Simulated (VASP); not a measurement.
# Al16CN15 (a cell with a defect) in VASP: a series of runs

Runs on Al16CN15 (a cell with a defect). Level: HSE06. Tasks: single point.

All numbers are computed with VASP 6.6.1; they aren't measurements. Logs are shortened: lines on timing, memory, paths and dates and some standing lists are left out, and cuts for length are marked.

## 1. The cell of the first run

The cell holds a defect, 32 atoms: a = 6.260 Å, b = 6.260 Å, c = 10.036 Å, α = 90.00°, β = 90.00°, γ = 120.00°.

## 2. Single point, HSE06, collinear spin

POSCAR

```
Al16CN15
1.0
    6.2604711899      0.0000000029      0.0000000000
   -3.1302355974      5.4217270887      0.0000000000
    0.0000000000      0.0000000000     10.0360139400
Al N C
16 15 1
Direct
    0.1534789193      0.3236115836      0.5033081164
    0.3313052850      0.1622599452      0.2463826979
    0.1660816106      0.3292663331      0.9964482045
    0.3337091695      0.1646310897      0.7503146367
    0.1580292886      0.8314224232      0.5054510104
    0.3362188227      0.6629348565      0.2400010559
    0.1670129940      0.8303154940      0.9968673790
    0.3346780134      0.6638374421      0.7474210323
    0.6649752337      0.3311678700      0.4981735938
    0.8343190670      0.1633913352      0.2471380125
    0.6664479482      0.3306183372      0.9998445895
    0.8318394635      0.1649054003      0.7510177668
    0.6745344043      0.8399301168      0.5020272486
    0.8352480455      0.6657389118      0.2468468547
    0.6689081831      0.8315742256      0.9963337405
    0.8321132377      0.6628150177      0.7506908404
    0.1655385404      0.3267440823      0.1875772149
    0.3298162910      0.1624736820      0.4424857394
    0.1638524463      0.3275920901      0.6954494972
    0.3346725129      0.1639587738      0.9418778274
    0.1670303617      0.8307572705      0.1888654804
    0.1654140449      0.8310372286      0.6951732467
    0.3344366633      0.6636553460      0.9412670292
    0.6662003324      0.3306624006      0.1943382094
    0.8313500957      0.1653183316      0.4423843038
    0.6653387518      0.3308824496      0.6912625843
    0.8322006867      0.1656054279      0.9422110183
    0.6721653853      0.8327293105      0.1871026229
    0.8336966532      0.6652132556      0.4426088794
    0.6708365646      0.8333778604      0.6958473938
    0.8334298063      0.6620129466      0.9421245431
    0.3403159731      0.6624507627      0.4377640880
```

INCAR.step1

```
SYSTEM = Al16CN15
ALGO = Normal
EDIFF = 1E-5
ENCUT = 520
GGA = PE
ISIF = 2
ISMEAR = -1
ISPIN = 2
LASPH = .TRUE.
LCHARG = .FALSE.
LORBIT = 11
LREAL = Auto
LUSENCCL = .FALSE.
LWAVE = .TRUE.
MAGMOM = 0.01 0 0 0 0.02 0 0 0 0 0 0 0 0 0 0 0 0 0.14 0 0 0.01 0.01 0 0 0 0 0 0 0.07 0 0 0.45
NBANDS = 90
NELM = 150
NUPDOWN = 1.0
PREC = Accurate
SIGMA = 0.01
```

INCAR.step2

```
SYSTEM = Al16CN15
ALGO = Normal
EDIFF = 1E-7
ENCUT = 520
GGA = PE
HFSCREEN = 0.2079
ISIF = 2
ISMEAR = -1
ISPIN = 2
ISTART = 1
LASPH = .TRUE.
LCHARG = .FALSE.
LHFCALC = .TRUE.
LORBIT = 11
LREAL = Auto
LUSENCCL = .FALSE.
LWAVE = .FALSE.
MAGMOM = 0.01 0 0 0 0.02 0 0 0 0 0 0 0 0 0 0 0 0 0.14 0 0 0.01 0.01 0 0 0 0 0 0 0.07 0 0 0.45
NBANDS = 90
NELM = 150
NUPDOWN = 1.0
PREC = Accurate
PRECFOCK = Fast
SIGMA = 0.01
```

KPOINTS

```
k-points
0
G
  1 1 1
  0 0 0
```

Potentials or basis: VASP PAW PBE potentials, release 64 (Al, N, C).

Launch:

```
cat potpaw_PBE.64/Al/POTCAR potpaw_PBE.64/N/POTCAR potpaw_PBE.64/C/POTCAR > POTCAR
cp INCAR.step1 INCAR
mpirun -np 1 vasp_gam > vasp.out
cp INCAR.step2 INCAR
mpirun -np 1 vasp_gam > vasp.out
```

OUTCAR:

```text
SYSTEM = Al16CN15
   EDIFF = 1E-7
   ENCUT = 520
   GGA = PE
   HFSCREEN = 0.2079
   ISIF = 2
   ISMEAR = -1
   ISPIN = 2
   ISTART = 1
   LASPH = .TRUE.
   LHFCALC = .TRUE.
   LORBIT = 11
   LREAL = Auto
   NELM = 150
   NUPDOWN = 1.0
   PREC = Accurate
   PRECFOCK = Fast

 ion  position               nearest neighbor table
   1  0.153  0.324  0.503-  25 1.85  19 1.93  18 1.93  32 1.95  13 3.01  12 3.04   8 3.07   9 3.08
                             4 3.09   5 3.10  10 3.10   5 3.17   2 3.17   9 3.18   6 3.22  13 3.25
   2  0.331  0.162  0.246-  17 1.89  21 1.89  24 1.89  18 1.97  11 3.07   7 3.08   3 3.09  14 3.11
                             9 3.11  10 3.11   6 3.12   6 3.14  10 3.15  14 3.15   5 3.16   1 3.17
   3  0.166  0.329  0.996-  27 1.89  20 1.89  23 1.90  17 1.92   6 3.04   4 3.06  12 3.06   2 3.09
                             8 3.09  10 3.09  15 3.11   7 3.13  11 3.13  11 3.13   7 3.13  15 3.15
   4  0.334  0.165  0.750-  19 1.89  22 1.89  26 1.89  20 1.92   5 3.05   3 3.06   7 3.07  11 3.09
                             1 3.09   9 3.10  12 3.12  16 3.12   8 3.12   8 3.14  16 3.14  12 3.14
   5  0.158  0.831  0.505-  29 1.87  18 1.90  22 1.90  32 2.02  16 3.03   4 3.05  13 3.05   8 3.06
                             1 3.10   9 3.11  14 3.13   9 3.15   2 3.16   1 3.17  13 3.21   6 3.26
   6  0.336  0.663  0.240-  17 1.90  28 1.90  21 1.90  32 1.98  15 3.04   3 3.04   7 3.05  14 3.12
                             2 3.12  10 3.13  10 3.14   2 3.14  14 3.15  13 3.21   1 3.22   5 3.26
   7  0.167  0.830  0.997-  31 1.89  20 1.89  23 1.90  21 1.93   6 3.05  16 3.07   4 3.07   2 3.08
                            14 3.09   8 3.09  15 3.12   3 3.13  11 3.13  11 3.13   3 3.13  15 3.14
   8  0.335  0.664  0.747-  30 1.89  19 1.90  22 1.90  23 1.95   5 3.06   1 3.07  13 3.08  15 3.09
                             3 3.09   7 3.09  16 3.12   4 3.12  12 3.12  12 3.14   4 3.14  16 3.14
   9  0.665  0.331  0.498-  25 1.89  29 1.90  18 1.90  26 1.94   1 3.08   4 3.10  13 3.11  14 3.11
[... 17 lines left out ...]
  19  0.164  0.328  0.695-  12 1.88   4 1.89   8 1.90   1 1.93
  20  0.335  0.164  0.942-  11 1.89   7 1.89   3 1.89   4 1.92
  21  0.167  0.831  0.189-   2 1.89  14 1.89   6 1.90   7 1.93
  22  0.165  0.831  0.695-  16 1.89   4 1.89   8 1.90   5 1.90
[... 8 lines left out ...]
  31  0.833  0.662  0.942-  11 1.89   7 1.89  15 1.89  16 1.92
  32  0.340  0.662  0.438-  13 1.92   1 1.95   6 1.98   5 2.02

  LATTYP: Found a hexagonal cell.
 ALAT       =     6.2604711899
 C/A-ratio  =     1.6030764515

  Lattice vectors:

 A1 = (   6.2604711899,   0.0000000029,   0.0000000000)
 A2 = (  -3.1302355974,   5.4217270887,   0.0000000000)
 A3 = (   0.0000000000,   0.0000000000,  10.0360139400)

Analysis of symmetry for initial positions (statically):
=====================================================================
 Subroutine PRICEL returns:
 Original cell was already a primitive cell.

 Routine SETGRP: Setting up the symmetry group for a
 hexagonal supercell.

 Subroutine GETGRP returns: Found  1 space group operations
 (whereof  1 operations were pure point group operations)
 out of a pool of 24 trial point group operations.

The static configuration has the point symmetry C_1 .

Analysis of symmetry for dynamics (positions and initial velocities):
=====================================================================
 Subroutine PRICEL returns:
 Original cell was already a primitive cell.

 Routine SETGRP: Setting up the symmetry group for a
 hexagonal supercell.

 Subroutine GETGRP returns: Found  1 space group operations
 (whereof  1 operations were pure point group operations)
 out of a pool of 24 trial point group operations.

The dynamic configuration has the point symmetry C_1 .

Analysis of structural, dynamic, and magnetic symmetry:
=====================================================================
 Subroutine PRICEL returns:
 Original cell was already a primitive cell.

 Routine SETGRP: Setting up the symmetry group for a
 hexagonal supercell.

 Subroutine GETGRP returns: Found  1 space group operations
 (whereof  1 operations were pure point group operations)
 out of a pool of 24 trial point group operations.

The overall configuration has the point symmetry C_1 .

 Subroutine INISYM returns: Found  1 space group operations
 (whereof  1 operations are pure point group operations),
 and found     1 'primitive' translations

----------------------------------------------------------------------------------------

                                     Primitive cell
[... 126 lines left out ...]
   NELM   =    150;   NELMIN=  2; NELMDL=  0     # of ELM steps
   EDIFF  = 0.1E-06   stopping-criterion for ELM
   LREAL  =      T    real-space projection
   EDIFFG = 0.1E-05   stopping-criterion for IOM
   NSW    =      0    number of steps for IOM
   IBRION =     -1    ionic relax: 0-MD 1-quasi-New 2-CG
   NFREE  =      0    steps in history (QN), initial steepest desc. (CG)
   ISIF   =      2    stress and relaxation
   ISYM   =      3    0-nonsym 1-usesym 2-fastsym
   POTIM  = 0.5000    time-step for ionic-motion
   TEBEG  =    0.0;   TEEND  =   0.0 temperature during run
   PSTRESS=    0.0 pullay stress
   NELECT =     127.0000    total number of electrons
   NUPDOWN=       1.0000    fix difference up-down
   EMIN   =  10.00;   EMAX   =-10.00  energy-range for DOS
   EFERMI =   0.00;   METHOD = LEGACY
   ISMEAR =    -1;   SIGMA  =   0.01  broadening in eV -4-tet -1-fermi 0-gaus
   EFERMI_NEDOS =   21; number of points for ismear=-14 and -15
   IALGO  =     38    algorithm
   IMIX   =      1    mixing-type and parameters
     AMIX     =   0.40;   BMIX     =  1.00
     AMIX_MAG =   1.60;   BMIX_MAG =  1.00
  volume/ion in A,a.u.               =      10.65        71.84
  Fermi-wavevector in a.u.,A,eV,Ry     =   1.178259  2.226587 18.888890  1.388294
  Thomas-Fermi vector in A             =   2.314591
   LORBIT       =     11    0 simple, 1 ext, 2 COOP (PROOUT), +10 PAW based schemes
   GGA     = PE    functional components
   LHFCALC =     T    Hartree Fock is set to
   PRECFOCK=fast      Normal, Fast or Accurate (Low or Medium for compatibility)
   ENCUT4O =  -1.0   cutoff for four orbital integrals eV
   NKREDX  =     1    reduce k-point grid by
   NKREDY  =     1    reduce k-point grid by
   NKREDZ  =     1    reduce k-point grid by
   AEXX    =    0.2500 exact exchange contribution
   HFSCREEN=    0.2079 screening length (either q_TF or 0.3 A-1)
   HFSCREENC=   0.2079 screening length for correlation (either q_TF or 0.3 A-1)
   ENCUTFOCK=  -1.0 apply spherical cutoff to Coloumb kernel
   IVDW    =     0    specifies the selected vdW correction
   LEPSILON=     F    determine dielectric tensor
   LRPA    =     F    only Hartree local field effects (RPA)
 spin polarized calculation
  energy-cutoff  :      520.00
  volume of cell :      340.65
 maximum number of plane-waves:      4582
 NGX is ok and might be reduce to    48
  NGX = 24; NGY = 24; NGZ = 40

 number of electron     127.0000001 magnetization       1.0000000

 Free energy of the ion-electron system (eV)
  ---------------------------------------------------
  ext. energy  EPLUGINS =         0.00000000
  ---------------------------------------------------
  free energy    TOTEN  =      -266.22039557 eV

  energy without entropy =     -266.22039557  energy(sigma->0) =     -266.22039557

 E-fermi :   6.1554     XC(G=0):  -8.8964

 val. band max:        5.8349910845   @ k =   0.0000   0.0000   0.0000
 cond. band min:       7.9339194142   @ k =   0.0000   0.0000   0.0000
 fundamental gap:      2.0989283297
 Fermi energy:         5.9488722457

 spin component 1

 k-point     1 :       0.0000    0.0000    0.0000
  band No.  band energies     occupation
      1     -11.3436      1.00000
      2     -10.4357      1.00000
      3     -10.3933      1.00000
      4      -9.3954      1.00000
      5      -9.3731      1.00000
      6      -9.2251      1.00000
[... 67 lines left out ...]
     74      12.3256      0.00000
     75      12.3539      0.00000
 Fermi energy:         6.1554409560

 spin component 2

 k-point     1 :       0.0000    0.0000    0.0000
  band No.  band energies     occupation
      1     -11.3136      1.00000
      2     -10.4264      1.00000
      3     -10.3126      1.00000
      4      -9.3502      1.00000
      5      -9.3085      1.00000
      6      -9.2055      1.00000
[... 67 lines left out ...]
     74      12.3744      0.00000
     75      12.3862      0.00000
 [bands above 75 left out]

------------------------ aborting loop because EDIFF is reached ----------------------------------------

  FORCE on cell =-STRESS in cart. coord.  units (eV):
  Direction    XX          YY          ZZ          XY          YZ          ZX
  --------------------------------------------------------------------------------------
  -------------------------------------------------------------------------------------
  Total        3.7392159      4.2193659    -22.9917552      4.0050887      0.1682507     -0.6286111
  in kB       17.5867337     19.8450336   -108.1376128     18.8372191      0.7913371     -2.9565601
  external PRESSURE =     -23.5686151 kB  Pullay stress =       0.0000000 kB

 VOLUME and BASIS-vectors are now :
 -----------------------------------------------------------------------------
  energy-cutoff  :      520.00
  volume of cell :      340.65
      direct lattice vectors                 reciprocal lattice vectors
     6.260471190  0.000000003  0.000000000     0.159732386  0.092221536 -0.000000000
    -3.130235597  5.421727089  0.000000000    -0.000000000  0.184443072  0.000000000
     0.000000000  0.000000000 10.036013940     0.000000000 -0.000000000  0.099641153

 POSITION                                       TOTAL-FORCE (eV/Angst)
 -----------------------------------------------------------------------------------
     -0.05213      1.75453      5.05121         0.000324      0.025226      0.004187
      1.56622      0.87973      2.47270         0.003697     -0.006279      0.001214
      0.00907      1.78519     10.00037         0.002087     -0.000432      0.005557
      1.57384      0.89258      7.53017        -0.006128     -0.000409      0.008320
     -1.61321      4.50775      5.07271         0.019879      0.006935      0.014296
      0.02975      3.59425      2.40865         0.001280     -0.003779      0.040167
[... 24 lines left out ...]
      3.14541      3.58925      9.45518        -0.002920     -0.003065     -0.010655
      0.05691      3.59163      4.39341        -0.009936      0.000082     -0.014129
 -----------------------------------------------------------------------------------
    total drift:                               -0.003860      0.014741      0.041022

  FREE ENERGIE OF THE ION-ELECTRON SYSTEM (eV)
  ---------------------------------------------------
  free  energy   TOTEN  =      -266.2203955707 eV

  energy  without entropy=     -266.2203955707  energy(sigma->0) =     -266.22039557

 total charge

# of ion       s       p       d       tot
------------------------------------------
    1        0.406   0.464   0.000   0.870
    2        0.386   0.451   0.000   0.836
    3        0.388   0.458   0.000   0.846
    4        0.389   0.459   0.000   0.847
    5        0.407   0.444   0.000   0.851
    6        0.396   0.465   0.000   0.861
[... 24 lines left out ...]
   31        1.197   2.696   0.000   3.893
   32        0.844   1.638   0.000   2.481
--------------------------------------------------
tot         25.064  49.274   0.000  74.337

 magnetization (x)

# of ion       s       p       d       tot
------------------------------------------
    1       -0.001   0.013   0.000   0.012
    2       -0.001  -0.001   0.000  -0.001
    3       -0.000  -0.000   0.000  -0.000
    4       -0.000  -0.000   0.000  -0.000
    5        0.001   0.035   0.000   0.035
    6       -0.003  -0.004   0.000  -0.006
[... 24 lines left out ...]
   31       -0.000   0.000   0.000   0.000
   32        0.017   0.330   0.000   0.348
--------------------------------------------------
tot          0.016   0.575   0.000   0.591
```

Run time: 4.5 min. Hardware: 1 × NVIDIA H100 80GB with 1 thread of Intel Xeon Platinum 8481C at 2.70GHz (Sapphire Rapids), shared host; peak memory 1.4 GiB.

Results:

```yaml
Free_energy: -266.2204 eV
Pressure: -2.4 GPa
Largest_force: 0.040 eV/Å
Net_moment: 1.00 μB per cell
Site_moments: Al +0.01, -0.00, +0.04, -0.01, +0.00 (each value once); N +0.00, +0.13, +0.01, -0.00, +0.07 (each value once); C +0.35 μB
Valence_electrons_inside_the_program's_atomic_spheres: Al 0.87, 0.84, 0.85, 0.86, 0.83, 0.88 (each value once); N 3.89, 3.85, 3.88, 3.90, 3.87 (each value once); C 2.48
```

Forces on the atoms (eV/Å):
```
Al   0.000  0.025  0.004
Al   0.004 -0.006  0.001
Al   0.002  0.000  0.006
Al  -0.006  0.000  0.008
Al   0.020  0.007  0.014
Al   0.001 -0.004  0.040
Al   0.004 -0.002  0.001
Al   0.001 -0.003 -0.002
Al   0.001 -0.011  0.018
Al   0.002  0.000  0.003
Al  -0.005  0.001  0.008
Al   0.002 -0.003  0.008
Al  -0.024  0.000  0.010
Al   0.003 -0.002  0.000
Al   0.001 -0.001  0.009
Al   0.000  0.001  0.013
N   -0.001  0.003 -0.008
N    0.010  0.001 -0.013
N    0.007  0.002 -0.006
N    0.004  0.003 -0.003
N   -0.004  0.004 -0.009
N   -0.003  0.001 -0.002
N   -0.007  0.001 -0.004
N    0.001  0.003 -0.001
N    0.001  0.001 -0.013
N    0.004  0.002 -0.017
N    0.005  0.000 -0.005
N   -0.002 -0.004 -0.007
N   -0.004 -0.010 -0.018
N   -0.005 -0.002 -0.012
N   -0.003 -0.003 -0.011
C   -0.010  0.000 -0.014
```

Stress tensor (GPa, compression positive):
```
  1.76   1.88  -0.30
  1.88   1.98   0.08
 -0.30   0.08 -10.81
```

Caveat: the k points lie up to 1.16 Å⁻¹ apart; the PAW data sets were made with another functional, which shifts forces and pressure a little; the total moment is fixed, so each spin has its own Fermi level.

## 3. Single point, HSE06, collinear spin

POSCAR

```
Al16CN15
1.0
    6.2604711900      0.0000000000      0.0000000000
   -3.1302356000      5.4217270900      0.0000000000
    0.0000000000      0.0000000000     10.0360139400
Al N C
16 15 1
Direct
    0.1666666670      0.3333333330      0.4996149940
    0.3333333330      0.1666666670      0.2496149940
    0.1666666670      0.3333333330      0.9996149940
    0.3333333330      0.1666666670      0.7496149940
    0.1666666670      0.8333333330      0.4996149940
    0.3333333330      0.6666666670      0.2496149940
    0.1666666670      0.8333333330      0.9996149940
    0.3333333330      0.6666666670      0.7496149940
    0.6666666670      0.3333333330      0.4996149940
    0.8333333330      0.1666666670      0.2496149940
    0.6666666670      0.3333333330      0.9996149940
    0.8333333330      0.1666666670      0.7496149940
    0.6666666670      0.8333333330      0.4996149940
    0.8333333330      0.6666666670      0.2496149940
    0.6666666670      0.8333333330      0.9996149940
    0.8333333330      0.6666666670      0.7496149940
    0.1666666670      0.3333333330      0.1903850060
    0.3333333330      0.1666666670      0.4403850060
    0.1666666670      0.3333333330      0.6903850060
    0.3333333330      0.1666666670      0.9403850060
    0.1666666670      0.8333333330      0.1903850060
    0.1666666670      0.8333333330      0.6903850060
    0.3333333330      0.6666666670      0.9403850060
    0.6666666670      0.3333333330      0.1903850060
    0.8333333330      0.1666666670      0.4403850060
    0.6666666670      0.3333333330      0.6903850060
    0.8333333330      0.1666666670      0.9403850060
    0.6666666670      0.8333333330      0.1903850060
    0.8333333330      0.6666666670      0.4403850060
    0.6666666670      0.8333333330      0.6903850060
    0.8333333330      0.6666666670      0.9403850060
    0.3333333330      0.6666666670      0.4403850060
```

INCAR.step1

```
PREC = Accurate
ENCUT = 520
EDIFF = 1E-5
ISMEAR = -1
SIGMA = 0.01
LREAL = Auto
LASPH = T
NELM = 150
ALGO = Normal
ISIF = 2
LWAVE = T
LCHARG = F
ISPIN = 2
MAGMOM = 0.01 0 0 0 0.02 0 0 0 0 0 0 0 0 0 0 0 0 0.14 0 0 0.01 0.01 0 0 0 0 0 0 0.07 0 0 0.45
LORBIT = 11
NUPDOWN = 1.0
NBANDS = 90
GGA = PE
LUSENCCL = F
```

INCAR.step2

```
PREC = Accurate
ENCUT = 520
EDIFF = 1E-7
ISMEAR = -1
SIGMA = 0.01
LREAL = Auto
LASPH = T
NELM = 150
ALGO = Normal
ISIF = 2
LWAVE = F
LCHARG = F
ISPIN = 2
MAGMOM = 0.01 0 0 0 0.02 0 0 0 0 0 0 0 0 0 0 0 0 0.14 0 0 0.01 0.01 0 0 0 0 0 0 0.07 0 0 0.45
LORBIT = 11
NUPDOWN = 1.0
GGA = PE
LHFCALC = T
HFSCREEN = 0.2079
PRECFOCK = Fast
NBANDS = 90
ISTART = 1
LUSENCCL = F
```

KPOINTS

```
Automatic mesh
0
Gamma
  1 1 1
```

Potentials or basis: VASP PAW PBE potentials, release 64 (Al, N, C).

Launch:

```
cat potpaw_PBE.64/Al/POTCAR potpaw_PBE.64/N/POTCAR potpaw_PBE.64/C/POTCAR > POTCAR
cp INCAR.step1 INCAR
mpirun -np 1 vasp_gam > vasp.out
cp INCAR.step2 INCAR
mpirun -np 1 vasp_gam > vasp.out
```

Wall time 8.5 min (1 × NVIDIA H100 80GB with 1 thread of Intel Xeon Platinum 8481C at 2.70GHz (Sapphire Rapids), shared host); peak memory 1.4 GiB.

It converged, with:

```yaml
Free_energy: -265.8390 eV
Pressure: -2.2 GPa
Largest_force: 1.999 eV/Å
Net_moment: 1.00 μB per cell
Site_moments: Al +0.04, -0.00, +0.03, -0.01, +0.00 (each value once); N +0.01, +0.13, +0.00, -0.00, +0.05, +0.02 (each value once); C +0.34 μB
Valence_electrons_inside_the_program's_atomic_spheres: Al 0.86, 0.84, 0.87, 0.88, 0.89 (each value once); N 3.88, 3.87 (each value once); C 2.56
```

Forces in eV/Å, atoms in the order of the input:
```
Al  -0.981 -1.427  0.920
Al  -0.017 -0.025 -0.880
Al   0.004 -0.045 -0.352
Al  -0.033 -0.041 -0.164
Al  -1.799 -0.391  0.777
Al   0.086  0.075 -1.587
Al  -0.038  0.028 -0.339
Al   0.075  0.066 -0.524
Al   0.344  0.305 -0.113
Al   0.022 -0.087 -0.496
Al   0.000  0.000 -0.362
Al   0.042 -0.130 -0.267
Al   1.067  0.319  0.224
Al  -0.051  0.072 -0.394
Al   0.049  0.030 -0.288
Al  -0.073  0.115 -0.295
N    0.076 -0.227  0.314
N    0.314  0.203  0.077
N    0.088 -0.214  0.294
N    0.044  0.035  0.318
N   -0.148  0.197  0.264
N   -0.137  0.208  0.348
N   -0.026 -0.023  0.328
N   -0.043 -0.038  0.468
N    0.008  0.103  0.248
N   -0.050 -0.045  0.185
N   -0.047  0.073  0.322
N    0.188  0.132  0.074
N    0.074  0.043  0.295
N    0.219  0.153  0.561
N    0.032 -0.082  0.323
C    0.712  0.620 -0.282
```

Stress tensor (GPa, compression positive):
```
 2.15  1.03 -0.37
 1.03  0.29 -0.32
-0.37 -0.32 -9.10
```

Caveat: the k points lie up to 1.16 Å⁻¹ apart; the PAW data sets were made with another functional, which shifts forces and pressure a little; the total moment is fixed, so each spin has its own Fermi level.
